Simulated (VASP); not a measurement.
The system is TaAgO3.

```xyz
10
Lattice="2.7641 1.5958 4.5720 -2.7641 1.5958 4.5720 0.0000 -3.1917 4.5720" Properties=species:S:1:pos:R:3 pbc="T T T"
Ta    0.0000    0.0000    0.0000
Ta    0.0000    0.0000    6.8580
Ag    0.0000    0.0000    3.4180
Ag    0.0000    0.0000   10.2760
O     0.3038    1.6423    8.0147
O    -1.5741   -0.5581    8.0147
O     1.2704   -1.0842    8.0147
O     1.4937    0.5116    5.7287
O    -0.3038   -1.5494    5.7287
O    -1.1899    1.0378    5.7287
```

```yaml
Program: VASP 6.6.1
Task: relaxation of cell and atoms
Functional: PBEsol
Potentials_or_basis: VASP PAW PBE potentials, release 64 (Ta_pv, Ag, O)
Cutoff: 600 eV
k_mesh: 6 × 6 × 6
Occupations: gaussian, width 0.03 eV
Spin: no spin polarisation
```

At the start: pressure 0.6 GPa; volume 12.10 Å³/atom.

Where does the relaxation end?

Over 18 steps the energy falls by 15.9 meV/atom and the volume is 11.96 Å³/atom (-1.1 %); space group R-3c (No. 167, to 0.05 Å).

Step by step:
```tsv
step	energy change (eV)	largest force (eV/Å)	pressure (GPa)	volume (Å³)
1	0.0000	0.7967	0.58	121.00
2	-0.1096	0.1709	-1.98	121.77
3	-0.1119	0.1127	-2.31	121.92
4	-0.1071	0.2797	3.31	118.93
5	-0.1239	0.1700	0.18	120.53
6	-0.1326	0.1457	0.24	120.36
7	-0.1484	0.1271	0.52	119.85
8	-0.1273	0.2960	1.32	118.82
9	-0.1501	0.1468	0.70	119.64
10	-0.1547	0.0821	-0.76	120.21
11	-0.1547	0.0824	-0.77	120.21
12	-0.1584	0.0104	-0.24	119.80
13	-0.1587	0.0183	-0.06	119.66
14	-0.1590	0.0087	0.07	119.59
15	-0.1590	0.0097	0.21	119.51
16	-0.1590	0.0062	0.15	119.53
17	-0.1591	0.0098	-0.16	119.69
18	-0.1591	0.0068	-0.01	119.62
```

Final structure:
```
Ta Ag O
1.0
     2.73810    1.58084    4.60583
    -2.73810    1.58084    4.60583
     0.00000   -3.16168    4.60583
Ta Ag O
2 2 6
Direct
  0.00066 0.00066 0.00066
  0.50066 0.50066 0.50066
  0.25020 0.25020 0.25020
  0.75020 0.75020 0.75020
  0.81958 0.68152 0.25024
  0.25024 0.81958 0.68152
  0.68152 0.25024 0.81958
  0.75024 0.18152 0.31958
  0.18152 0.31958 0.75024
  0.31958 0.75024 0.18152
```

Caveat: the PAW data sets were made with another functional, which shifts forces and pressure a little.

Run time: the PBEsol cell relaxation behind this (10 atoms in its input) took 13 min of wall time on 4 MPI ranks of Intel Xeon Platinum 8559C (Emerald Rapids). The command was `mpirun -np 4 vasp_std > vasp.out`. The host was shared, so the time is rough.
